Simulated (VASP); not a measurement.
# LaS: how cutoff and mesh change the relaxed cell, part 2 of 2

How far does the relaxed cell of LaS depend on cutoff and k mesh? The starting structure is a measured crystal structure from the Crystallography Open Database.

VASP 6.6.1.

Results so far: reference 24.43 Å³ an atom; a cutoff of 260 eV 24.25 Å³ an atom; a 7×7×7 mesh 24.45 Å³ an atom.

### 5. Relaxation with a cutoff of 600 eV

Level of this step: PBEsol; plane waves and PAW (La, S) (VASP).

Against step 2 the input has ENCUT = 600.

The input, INCAR:

```
SYSTEM = LaS
PREC = Accurate
ENCUT = 600
EDIFF = 1E-06
NELM = 100
ISMEAR = 1
SIGMA = 0.15
LREAL = .FALSE.
ALGO = Normal
GGA = PS
NBANDS = 14
LORBIT = 11
LWAVE = .FALSE.
LCHARG = .FALSE.
KPAR = 2
IBRION = 2
NSW = 50
ISIF = 3
EDIFFG = -0.01
```

The input, POSCAR:

```
LaS
1.0
    0.0000000000      2.9270000000      2.9270000000
    2.9270000000      0.0000000000      2.9270000000
    2.9270000000      2.9270000000      0.0000000000
La S
1 1
Direct
    0.0000000000      0.0000000000      0.0000000000
    0.5000000000      0.5000000000      0.5000000000
```

The input, KPOINTS:

```
Automatic mesh
0
Gamma
14 14 14
0 0 0
```

The projector-augmented-wave data sets are La and S (PBE family, release 64).

Run with:

```bash
> mpirun -np 2 vasp_std
```

Log:

```text
[... set-up lines as in an earlier step ...]
 entering main loop
       N       E                     dE             d eps       ncg     rms          rms(c)
DAV:   1     0.151695263774E+03    0.15170E+03   -0.67242E+03  2936   0.175E+03
DAV:   2     0.265338684516E+01   -0.14904E+03   -0.14116E+03  3966   0.239E+02
DAV:   3    -0.132869792648E+02   -0.15940E+02   -0.15495E+02  4316   0.116E+02
DAV:   4    -0.143050108046E+02   -0.10180E+01   -0.81045E+00  5242   0.207E+01
[...]
DAV:  13    -0.141898621557E+02   -0.24162E-04   -0.91504E-05  5400   0.712E-02    0.217E-02
DAV:  14    -0.141898669447E+02   -0.47890E-05   -0.33038E-05  4080   0.557E-02    0.622E-03
DAV:  15    -0.141898672838E+02   -0.33908E-06   -0.29477E-06  4630   0.180E-02
   1 F= -.14189867E+02 E0= -.14189814E+02  d E =-.141899E+02
[...]
N       E                     dE             d eps       ncg     rms          rms(c)
DAV:   1    -0.143950493833E+02   -0.20518E+00   -0.64017E+00  3902   0.247E+01    0.295E+00
[...]
DAV:  11    -0.141904674630E+02   -0.24415E-06   -0.70751E-07  2642   0.103E-02
   2 F= -.14190467E+02 E0= -.14190442E+02  d E =-.600179E-03
 trial-energy change:   -0.000600  1 .order    0.000118   -0.034226    0.034461
 step:   0.5140(harm=  0.4983)  dis= 0.00000  next Energy=   -14.198760 (dE=-0.889E-02)
[...]
N       E                     dE             d eps       ncg     rms          rms(c)
DAV:   1    -0.142484541358E+02   -0.57987E-01   -0.15021E+00  3788   0.116E+01    0.138E+00
DAV:   2    -0.142080092189E+02    0.40445E-01   -0.15729E-01  5022   0.522E+00    0.515E-01
DAV:   3    -0.141986926805E+02    0.93165E-02   -0.38827E-02  4938   0.170E+00    0.197E-01
DAV:   4    -0.141987423857E+02   -0.49705E-04   -0.14972E-03  5452   0.250E-01    0.139E-01
DAV:   5    -0.141987728389E+02   -0.30453E-04   -0.29240E-04  5310   0.129E-01    0.515E-02
DAV:   6    -0.141987896190E+02   -0.16780E-04   -0.12534E-04  4766   0.980E-02    0.892E-03
DAV:   7    -0.141987920526E+02   -0.24337E-05   -0.20941E-05  5448   0.384E-02    0.826E-03
DAV:   8    -0.141987930021E+02   -0.94950E-06   -0.30366E-06  3830   0.148E-02
   3 F= -.14198793E+02 E0= -.14198757E+02  d E =-.892572E-02
[...]
reached required accuracy - stopping structural energy minimisation
```

Elapsed: 5.4 min, on 2 MPI ranks of AMD EPYC 7R43, shared host; peak memory 0.52 GiB.

OUTCAR, selected parts (step 5):

```text
  Total       -0.0049697     -0.0049697     -0.0049697      0.0000000      0.0000000      0.0000000
  in kB       -0.1628920     -0.1628920     -0.1628920      0.0000000      0.0000000      0.0000000
  external PRESSURE =      -0.1628920 kB  Pullay stress =       0.0000000 kB

 POSITION                                       TOTAL-FORCE (eV/Angst)
 -----------------------------------------------------------------------------------
      0.00000      0.00000      0.00000         0.000000     -0.000000     -0.000000
      2.90204      2.90204      2.90204        -0.000000      0.000000      0.000000
 -----------------------------------------------------------------------------------
    total drift:                                0.000000      0.000000      0.000000

  FREE ENERGIE OF THE ION-ELECTRON SYSTEM (eV)
  ---------------------------------------------------
  free  energy   TOTEN  =       -14.1987930021 eV

  energy  without entropy=      -14.1986854366  energy(sigma->0) =      -14.19875715

[... 2 parts as in an earlier step ...]

[... 2 further parts left out ...]
[key lines of the parts left out:]
E-fermi :   9.0221
```

With a cutoff of 600 eV the cell ends at 24.441 Å³ an atom, +0.05 % from the reference.

### 6. Relaxation with an 18×18×18 mesh

Against step 2 the input has an 18×18×18 mesh.

Edit INCAR of step 5 so:

```diff
@@ -2,3 +2,3 @@
 PREC = Accurate
-ENCUT = 600
+ENCUT = 450
 EDIFF = 1E-06
```

POSCAR is that of step 5.

The input, KPOINTS:

```
Automatic mesh
0
Gamma
18 18 18
0 0 0
```

Run with:

```bash
> mpirun -np 2 vasp_std
```

Log:

```text
[... set-up lines as in an earlier step ...]
 entering main loop
       N       E                     dE             d eps       ncg     rms          rms(c)
DAV:   1     0.138782030777E+03    0.13878E+03   -0.55431E+03  5532   0.139E+03
DAV:   2     0.169382449798E+01   -0.13709E+03   -0.13057E+03  7226   0.229E+02
DAV:   3    -0.135043076235E+02   -0.15198E+02   -0.14580E+02  8202   0.105E+02
DAV:   4    -0.143102287828E+02   -0.80592E+00   -0.71117E+00  9818   0.199E+01
[...]
DAV:  13    -0.141902535023E+02   -0.13597E-04   -0.41037E-05  8856   0.440E-02    0.168E-02
DAV:  14    -0.141902570803E+02   -0.35780E-05   -0.38462E-05  8616   0.531E-02    0.774E-03
DAV:  15    -0.141902572692E+02   -0.18891E-06   -0.23630E-06  7810   0.139E-02
   1 F= -.14190257E+02 E0= -.14190195E+02  d E =-.141903E+02
[...]
N       E                     dE             d eps       ncg     rms          rms(c)
DAV:   1    -0.144023438116E+02   -0.21209E+00   -0.66139E+00  7356   0.250E+01    0.300E+00
[...]
2 F= -.14190973E+02 E0= -.14190948E+02  d E =-.715940E-03
 trial-energy change:   -0.000716  1 .order    0.000092   -0.035341    0.035525
 step:   0.5158(harm=  0.4987)  dis= 0.00000  next Energy=   -14.199482 (dE=-0.923E-02)
[...]
N       E                     dE             d eps       ncg     rms          rms(c)
DAV:   1    -0.142504999314E+02   -0.59527E-01   -0.15400E+00  7122   0.117E+01    0.140E+00
DAV:   2    -0.142089947185E+02    0.41505E-01   -0.16248E-01  9496   0.524E+00    0.523E-01
DAV:   3    -0.141994155727E+02    0.95791E-02   -0.39793E-02  9266   0.170E+00    0.200E-01
DAV:   4    -0.141994687986E+02   -0.53226E-04   -0.15442E-03 10354   0.249E-01    0.142E-01
DAV:   5    -0.141995045039E+02   -0.35705E-04   -0.29333E-04  9996   0.122E-01    0.548E-02
DAV:   6    -0.141995256104E+02   -0.21106E-04   -0.14605E-04  8746   0.991E-02    0.943E-03
DAV:   7    -0.141995287340E+02   -0.31236E-05   -0.26187E-05 10270   0.412E-02    0.918E-03
DAV:   8    -0.141995300063E+02   -0.12723E-05   -0.35909E-06  7184   0.141E-02    0.465E-03
DAV:   9    -0.141995307491E+02   -0.74285E-06   -0.23930E-06  7048   0.107E-02
   3 F= -.14199531E+02 E0= -.14199488E+02  d E =-.927348E-02
[...]
reached required accuracy - stopping structural energy minimisation
```

Wall time 5.6 min (2 MPI ranks); peak memory 0.5 GiB.

Parts of OUTCAR (step 6):

```text
  Total       -0.0031628     -0.0031628     -0.0031628      0.0000000     -0.0000000      0.0000000
  in kB       -0.1037195     -0.1037195     -0.1037195      0.0000000     -0.0000000      0.0000000
  external PRESSURE =      -0.1037195 kB  Pullay stress =       0.0000000 kB

 POSITION                                       TOTAL-FORCE (eV/Angst)
 -----------------------------------------------------------------------------------
      0.00000      0.00000      0.00000         0.000000     -0.000000      0.000000
      2.90155      2.90155      2.90155         0.000000      0.000000     -0.000000
 -----------------------------------------------------------------------------------
    total drift:                               -0.000000      0.000000      0.000000

  FREE ENERGIE OF THE ION-ELECTRON SYSTEM (eV)
  ---------------------------------------------------
  free  energy   TOTEN  =       -14.1995307491 eV

  energy  without entropy=      -14.1994015890  energy(sigma->0) =      -14.19948770

[... 1 part as in an earlier step ...]

[... 3 further parts left out ...]
[key lines of the parts left out:]
E-fermi :   9.0159
```

With an 18×18×18 mesh the cell ends at 24.428 Å³ an atom, +0.00 % from the reference.

### 7. Comparison

```csv
run,volume (Å³/atom),change (%),pressure left (GPa),core minutes
reference,24.429,-,-0.01,6.8
a cutoff of 260 eV,24.247,-0.74,0.01,5.17
a 7×7×7 mesh,24.446,0.07,-0.01,1.53
a cutoff of 600 eV,24.441,0.05,-0.02,10.8
an 18×18×18 mesh,24.428,0.0,-0.01,11.3
```

Core minutes are wall time times ranks, summed over the relaxations behind a row (those for a bulk modulus apart), on shared hosts.

### 8. Outcome

| Property | Result |
| --- | --- |
| volume of the reference | 24.43 Å³/atom |
| volume against the reference, a cutoff of 260 eV | -0.74 % |
| volume against the reference, a 7×7×7 mesh | +0.07 % |
| volume against the reference, a cutoff of 600 eV | +0.05 % |
| volume against the reference, an 18×18×18 mesh | +0.00 % |

The volume moves most with a cutoff of 260 eV: -0.74 % against the reference (450 eV, 14×14×14 mesh). On finer settings it changes by +0.05 % with a cutoff of 600 eV and +0.00 % with an 18×18×18 mesh. A cell that shrinks at the lower cutoff is the usual mark of Pulay stress, the error that a plane-wave basis makes when it is kept while the volume changes. Further runs on this material are not shown.

[Lines on the potential files, build, host, timing and source positions are cut from VASP's logs without a mark.]

[Logs are printed without paths, hosts, clocks, repeated set-up lines and the standing remarks that a program may print on its own settings, such as how far it seeks lower states.]

[Hosts, paths, dates, database ids (printed as entryN), source tags and the programs' standing remarks are cut or masked in the printed files.]
